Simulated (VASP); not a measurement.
# LaHf7O16 (a cell with a defect) in VASP: single point with PBE

Aim: the single point of LaHf7O16 (a cell with a defect) with PBE.

Program: VASP 6.6.1. These are calculated values, not measurements. Logs are shortened: lines on timing, memory, paths and dates and some standing lists are left out, and cuts for length are marked.

### Step 1. The cell of the first run

The cell holds a defect, 24 atoms: a = 7.234 Å, b = 7.234 Å, c = 7.234 Å, α = 60.00°, β = 60.00°, γ = 60.00°.

### Step 2. Single point, PBE

Input file INCAR:

```
SYSTEM = LaHf7O16
PREC = Accurate
ENCUT = 520
EDIFF = 1E-6
ISMEAR = -1
SIGMA = 0.01
LREAL = Auto
LASPH = .TRUE.
NELM = 80
ALGO = Normal
ISIF = 2
LWAVE = .FALSE.
LCHARG = .TRUE.
GGA = PE
LELF = .TRUE.
LVHAR = .TRUE.
NELECT = 178.0
NBANDS = 106
```

Input file KPOINTS:

```
Automatic mesh
0
G
  3 3 3
  0 0 0
```

Input file POSCAR:

```
LaHf7O16
1.0
    0.0000000000      5.1150000000      5.1150000000
    5.1150000000      0.0000000000      5.1150000000
    5.1150000000      5.1150000000      0.0000000000
La Hf O
1 7 16
Direct
    0.0000000000      0.0000000000      0.0000000000
    0.0000000000      0.0000000000      0.5000000000
    0.0000000000      0.5000000000      0.0000000000
    0.0000000000      0.5000000000      0.5000000000
    0.5000000000      0.0000000000      0.0000000000
    0.5000000000      0.0000000000      0.5000000000
    0.5000000000      0.5000000000      0.0000000000
    0.5000000000      0.5000000000      0.5000000000
    0.1336124129      0.1336124129      0.1336124129
    0.1336124129      0.1336124129      0.5991627612
    0.1336124129      0.5991627612      0.1336124129
    0.1319777844      0.6226740719      0.6226740719
    0.5991627612      0.1336124129      0.1336124129
    0.6226740719      0.1319777844      0.6226740719
    0.6226740719      0.6226740719      0.1319777844
    0.6226740719      0.6226740719      0.6226740719
    0.3773259281      0.3773259281      0.3773259281
    0.3773259281      0.3773259281      0.8680222156
    0.3773259281      0.8680222156      0.3773259281
    0.4008372388      0.8663875871      0.8663875871
    0.8680222156      0.3773259281      0.3773259281
    0.8663875871      0.4008372388      0.8663875871
    0.8663875871      0.8663875871      0.4008372388
    0.8663875871      0.8663875871      0.8663875871
```

Potentials or basis: VASP PAW PBE potentials, release 64 (La, Hf_pv, O).

Started as:

```bash
> cat potpaw_PBE.64/La/POTCAR potpaw_PBE.64/Hf_pv/POTCAR potpaw_PBE.64/O/POTCAR > POTCAR
> mpirun -np 1 vasp_std > vasp.out
```

OUTCAR:

```text
SYSTEM = LaHf7O16
   PREC = Accurate
   ENCUT = 520
   EDIFF = 1E-6
   ISMEAR = -1
   LREAL = Auto
   LASPH = .TRUE.
   NELM = 80
   ISIF = 2
   GGA = PE
   NELECT = 178.0

 ion  position               nearest neighbor table
   1  0.000  0.000  0.000-   9 2.37  24 2.37  11 2.37  13 2.37  20 2.37  22 2.37  23 2.37  10 2.37
                             5 3.62   2 3.62   3 3.62   2 3.62   4 3.62   6 3.62   3 3.62   4 3.62
   2  0.000  0.000  0.500-  10 2.17  23 2.17   9 2.17  24 2.17  19 2.23  21 2.23  12 2.23  14 2.23
                             6 3.62   1 3.62   4 3.62   1 3.62   3 3.62   5 3.62   3 3.62   4 3.62
   3  0.000  0.500  0.000-  11 2.17  22 2.17   9 2.17  24 2.17  18 2.23  21 2.23  12 2.23  15 2.23
                             7 3.62   1 3.62   4 3.62   2 3.62   4 3.62   8 3.62   1 3.62   2 3.62
   4  0.000  0.500  0.500-  10 2.17  11 2.17  22 2.17  23 2.17  16 2.23  17 2.23  12 2.23  21 2.23
                             8 3.62   2 3.62   3 3.62   1 3.62   3 3.62   7 3.62   1 3.62   2 3.62
   5  0.500  0.000  0.000-  13 2.17  20 2.17   9 2.17  24 2.17  18 2.23  19 2.23  14 2.23  15 2.23
                             7 3.62   1 3.62   6 3.62   2 3.62   6 3.62   8 3.62   3 3.62   7 3.62
   6  0.500  0.000  0.500-  10 2.17  13 2.17  20 2.17  23 2.17  16 2.23  17 2.23  14 2.23  19 2.23
                             8 3.62   2 3.62   5 3.62   1 3.62   5 3.62   7 3.62   4 3.62   7 3.62
   7  0.500  0.500  0.000-  11 2.17  13 2.17  20 2.17  22 2.17  16 2.23  17 2.23  15 2.23  18 2.23
                             8 3.62   3 3.62   5 3.62   4 3.62   6 3.62   8 3.62   1 3.62   5 3.62
   8  0.500  0.500  0.500-  12 2.17  14 2.17  15 2.17  18 2.17  19 2.17  21 2.17  17 2.17  16 2.17
                             7 3.62   4 3.62   6 3.62   3 3.62   5 3.62   7 3.62   2 3.62   5 3.62
   9  0.134  0.134  0.134-   2 2.17   3 2.17   5 2.17   1 2.37
  10  0.134  0.134  0.599-   2 2.17   4 2.17   6 2.17   1 2.37
  11  0.134  0.599  0.134-   3 2.17   4 2.17   7 2.17   1 2.37
  12  0.132  0.623  0.623-   8 2.17   3 2.23   2 2.23   4 2.23
  13  0.599  0.134  0.134-   5 2.17   6 2.17   7 2.17   1 2.37
  14  0.623  0.132  0.623-   8 2.17   5 2.23   2 2.23   6 2.23
[... 8 lines left out ...]
  23  0.866  0.866  0.401-   2 2.17   4 2.17   6 2.17   1 2.37
  24  0.866  0.866  0.866-   2 2.17   3 2.17   5 2.17   1 2.37

  LATTYP: Found a face centered cubic cell.
 ALAT       =    10.2300000000

  Lattice vectors:

 A1 = (   0.0000000000,   5.1150000000,   5.1150000000)
 A2 = (   5.1150000000,   0.0000000000,   5.1150000000)
 A3 = (   5.1150000000,   5.1150000000,   0.0000000000)

Analysis of symmetry for initial positions (statically):
=====================================================================
 Subroutine PRICEL returns:
 Original cell was already a primitive cell.

 Routine SETGRP: Setting up the symmetry group for a
 face centered cubic supercell.

 Subroutine GETGRP returns: Found 48 space group operations
 (whereof 48 operations were pure point group operations)
 out of a pool of 48 trial point group operations.

The static configuration has the point symmetry O_h .

Analysis of symmetry for dynamics (positions and initial velocities):
=====================================================================
 Subroutine PRICEL returns:
 Original cell was already a primitive cell.

 Routine SETGRP: Setting up the symmetry group for a
 face centered cubic supercell.

 Subroutine GETGRP returns: Found 48 space group operations
 (whereof 48 operations were pure point group operations)
 out of a pool of 48 trial point group operations.

The dynamic configuration has the point symmetry O_h .

 Subroutine INISYM returns: Found 48 space group operations
 (whereof 48 operations are pure point group operations),
 and found     1 'primitive' translations

----------------------------------------------------------------------------------------

                                     Primitive cell

  volume of cell :     267.6498

  direct lattice vectors                    reciprocal lattice vectors
     0.000000000  5.115000000  5.115000000    -0.097751711  0.097751711  0.097751711
     5.115000000  0.000000000  5.115000000     0.097751711 -0.097751711  0.097751711
     5.115000000  5.115000000  0.000000000     0.097751711  0.097751711 -0.097751711

  length of vectors
     7.233702372  7.233702372  7.233702372     0.169310929  0.169310929  0.169310929

  position of ions in fractional coordinates (direct lattice)
     0.000000000  0.000000000  0.000000000
     0.000000000  0.000000000  0.500000000
     0.000000000  0.500000000  0.000000000
     0.000000000  0.500000000  0.500000000
     0.500000000  0.000000000  0.000000000
     0.500000000  0.000000000  0.500000000
[... 16 lines left out ...]
     0.866387587  0.866387587  0.400837239
     0.866387587  0.866387587  0.866387587

  ion indices of the primitive-cell ions
   primitive index   ion index
                 1           1
                 2           2
                 3           3
                 4           4
                 5           5
                 6           6
[... 16 lines left out ...]
                23          23
                24          24

----------------------------------------------------------------------------------------

 KPOINTS: Automatic mesh

Automatic generation of k-mesh.
 Grid dimensions read from file:
 generate k-points for:    3    3    3

 Generating k-lattice:

  Cartesian coordinates                     Fractional coordinates (reciprocal lattice)
    -0.032583904  0.032583904  0.032583904     0.333333333  0.000000000  0.000000000
     0.032583904 -0.032583904  0.032583904     0.000000000  0.333333333  0.000000000
     0.032583904  0.032583904 -0.032583904     0.000000000  0.000000000  0.333333333

  Length of vectors
     0.056436976  0.056436976  0.056436976

  Shift w.r.t. Gamma in fractional coordinates (k-lattice)
     0.000000000  0.000000000  0.000000000

 Subroutine IBZKPT returns following result:
 ===========================================

 Found      4 irreducible k-points:

 Following reciprocal coordinates:
            Coordinates               Weight
  0.000000  0.000000  0.000000      1.000000
  0.333333  0.000000  0.000000      8.000000
  0.333333  0.333333  0.000000      6.000000
 -0.333333  0.333333  0.000000     12.000000
   k-points           NKPTS =      4   k-points in BZ     NKDIM =      4   number of bands    NBANDS=    106
   number of dos      NEDOS =    301   number of ions     NIONS =     24
   total plane-waves  NPLWV = 157464
   dimension x,y,z NGX =    54 NGY =   54 NGZ =   54
   dimension x,y,z NGXF=   108 NGYF=  108 NGZF=  108
   ions per type =               1   7  16
   NGX,Y,Z   is equivalent  to a cutoff of  12.41, 12.41, 12.41 a.u.
   NGXF,Y,Z  is equivalent  to a cutoff of  24.82, 24.82, 24.82 a.u.
 SYSTEM =  LaHf7O16
   PREC   = accura    normal or accurate (medium, high low for compatibility)
   ISTART =      0    job   : 0-new  1-cont  2-samecut
   ICHARG =      2    charge: 1-file 2-atom 10-const
   ISPIN  =      1    spin polarized calculation?
   LNONCOLLINEAR =      F non collinear calculations
   LSORBIT =      F    spin-orbit coupling
   LASPH  =      T    aspherical Exc in radial PAW
   ENCUT  =  520.0 eV  38.22 Ry    6.18 a.u.  13.45 13.45 13.45*2*pi/ulx,y,z
   NELM   =     80;   NELMIN=  2; NELMDL= -5     # of ELM steps
   EDIFF  = 0.1E-05   stopping-criterion for ELM
   LREAL  =      T    real-space projection
   EDIFFG = 0.1E-04   stopping-criterion for IOM
   NSW    =      0    number of steps for IOM
   IBRION =     -1    ionic relax: 0-MD 1-quasi-New 2-CG
   NFREE  =      0    steps in history (QN), initial steepest desc. (CG)
   ISIF   =      2    stress and relaxation
   ISYM   =      2    0-nonsym 1-usesym 2-fastsym
   POTIM  = 0.5000    time-step for ionic-motion
   TEBEG  =    0.0;   TEEND  =   0.0 temperature during run
   PSTRESS=    0.0 pullay stress
   NELECT =     178.0000    total number of electrons
   NUPDOWN=      -1.0000    fix difference up-down
   EMIN   =  10.00;   EMAX   =-10.00  energy-range for DOS
   EFERMI =   0.00;   METHOD = LEGACY
   ISMEAR =    -1;   SIGMA  =   0.01  broadening in eV -4-tet -1-fermi 0-gaus
   EFERMI_NEDOS =   21; number of points for ismear=-14 and -15
   IALGO  =     38    algorithm
   IMIX   =      4    mixing-type and parameters
     AMIX     =   0.40;   BMIX     =  1.00
     AMIX_MAG =   1.60;   BMIX_MAG =  1.00
  volume/ion in A,a.u.               =      11.15        75.26
  Fermi-wavevector in a.u.,A,eV,Ry     =   1.428979  2.700379 27.782840  2.041981
  Thomas-Fermi vector in A             =   2.548982
   LORBIT       =      0    0 simple, 1 ext, 2 COOP (PROOUT), +10 PAW based schemes
   GGA     = PE    functional components
   LHFCALC =     F    Hartree Fock is set to
   AEXX    =    0.0000 exact exchange contribution
   IVDW    =     0    specifies the selected vdW correction
   LEPSILON=     F    determine dielectric tensor
   LRPA    =     F    only Hartree local field effects (RPA)
 non-spin polarized calculation
  energy-cutoff  :      520.00
  volume of cell :      267.65
 maximum number of plane-waves:      7239
 NGX is ok and might be reduce to    54
   NGX = 27   NGY = 27   NGZ = 27

 number of electron     177.9999966 magnetization

 Free energy of the ion-electron system (eV)
  ---------------------------------------------------
  ext. energy  EPLUGINS =         0.00000000
  ---------------------------------------------------
  free energy    TOTEN  =      -229.24178367 eV

  energy without entropy =     -229.24178367  energy(sigma->0) =     -229.24178367

 E-fermi :   4.9896     XC(G=0): -11.7836

 val. band max:        4.7595188816   @ k =   0.0000   0.0000   0.0000
 cond. band min:       8.2815333878   @ k =   0.0000   0.0000   0.0000
 fundamental gap:      3.5220145062
 Fermi energy:         4.9895929413

 k-point     1 :       0.0000    0.0000    0.0000
  band No.  band energies     occupation
      1     -25.4336      2.00000
      2     -25.4336      2.00000
      3     -25.4336      2.00000
      4     -25.4255      2.00000
      5     -25.3654      2.00000
      6     -25.3654      2.00000
[... 93 lines left out ...]
    100       9.4430      0.00000
    101       9.7994      0.00000

 k-point     2 :       0.3333    0.0000    0.0000
  band No.  band energies     occupation
      1     -25.4486      2.00000
      2     -25.3826      2.00000
      3     -25.3826      2.00000
      4     -25.3757      2.00000
      5     -25.3214      2.00000
      6     -25.3214      2.00000
[... 93 lines left out ...]
    100       9.6649      0.00000
    101       9.8086      0.00000

 k-point     3 :       0.3333    0.3333    0.0000
  band No.  band energies     occupation
      1     -25.4302      2.00000
      2     -25.3773      2.00000
      3     -25.3773      2.00000
      4     -25.3499      2.00000
      5     -25.3116      2.00000
      6     -25.3001      2.00000
[... 93 lines left out ...]
    100       9.7332      0.00000
    101       9.7372      0.00000

 k-point     4 :      -0.3333    0.3333    0.0000
  band No.  band energies     occupation
      1     -25.4319      2.00000
      2     -25.3659      2.00000
      3     -25.3246      2.00000
      4     -25.3067      2.00000
      5     -25.2951      2.00000
      6     -25.2949      2.00000
[... 93 lines left out ...]
    100       9.7369      0.00000
    101       9.7405      0.00000
 [bands above 101 left out]

------------------------ aborting loop because EDIFF is reached ----------------------------------------

  FORCE on cell =-STRESS in cart. coord.  units (eV):
  Direction    XX          YY          ZZ          XY          YZ          ZX
  --------------------------------------------------------------------------------------
  -------------------------------------------------------------------------------------
  Total       17.8491850     17.8491850     17.8491850      0.0000000     -0.0000000      0.0000000
  in kB      106.8469338    106.8469338    106.8469338      0.0000000     -0.0000000      0.0000000
  external PRESSURE =     106.8469338 kB  Pullay stress =       0.0000000 kB

 VOLUME and BASIS-vectors are now :
 -----------------------------------------------------------------------------
  energy-cutoff  :      520.00
  volume of cell :      267.65
      direct lattice vectors                 reciprocal lattice vectors
     0.000000000  5.115000000  5.115000000    -0.097751711  0.097751711  0.097751711
     5.115000000  0.000000000  5.115000000     0.097751711 -0.097751711  0.097751711
     5.115000000  5.115000000  0.000000000     0.097751711  0.097751711 -0.097751711

 POSITION                                       TOTAL-FORCE (eV/Angst)
 -----------------------------------------------------------------------------------
      0.00000      0.00000      0.00000        -0.000000      0.000000     -0.000000
      2.55750      2.55750      0.00000        -0.000000      0.000000     -0.000000
      2.55750      0.00000      2.55750        -0.000000      0.000000     -0.000000
      5.11500      2.55750      2.55750        -0.000000     -0.000000     -0.000000
      0.00000      2.55750      2.55750        -0.000000     -0.000000     -0.000000
      2.55750      5.11500      2.55750        -0.000000     -0.000000     -0.000000
[... 16 lines left out ...]
      6.48185      6.48185      8.86315         0.046960      0.046960     -0.046960
      8.86315      8.86315      8.86315        -0.046960     -0.046960     -0.046960
 -----------------------------------------------------------------------------------
    total drift:                               -0.000000     -0.000000     -0.000000

  FREE ENERGIE OF THE ION-ELECTRON SYSTEM (eV)
  ---------------------------------------------------
  free  energy   TOTEN  =      -229.2417836694 eV

  energy  without entropy=     -229.2417836694  energy(sigma->0) =     -229.24178367
```

It took 12 min on 1 thread of AMD EPYC 7R43 (Zen 3), shared host; peak memory 0.37 GiB.

Results:

* Free energy: -229.2418 eV
* Largest force: 0.081 eV/Å

Forces on the atoms (eV/Å):
```
La   0.000  0.000  0.000
Hf   0.000  0.000  0.000
Hf   0.000  0.000  0.000
Hf   0.000  0.000  0.000
Hf   0.000  0.000  0.000
Hf   0.000  0.000  0.000
Hf   0.000  0.000  0.000
Hf   0.000  0.000  0.000
O    0.047  0.047  0.047
O   -0.047 -0.047  0.047
O   -0.047  0.047 -0.047
O   -0.012  0.012  0.012
O    0.047 -0.047 -0.047
O    0.012 -0.012  0.012
O    0.012  0.012 -0.012
O   -0.012 -0.012 -0.012
O    0.012  0.012  0.012
O   -0.012 -0.012  0.012
O   -0.012  0.012 -0.012
O   -0.047  0.047  0.047
O    0.012 -0.012 -0.012
O    0.047 -0.047  0.047
O    0.047  0.047 -0.047
O   -0.047 -0.047 -0.047
```

Caveat: the cell carries a net charge on a neutralising background, which shifts energy and pressure; the cell is charged against a uniform background, so pressure and absolute levels hang on convention; spin-orbit coupling is left out, which moves the levels of the heavy elements.
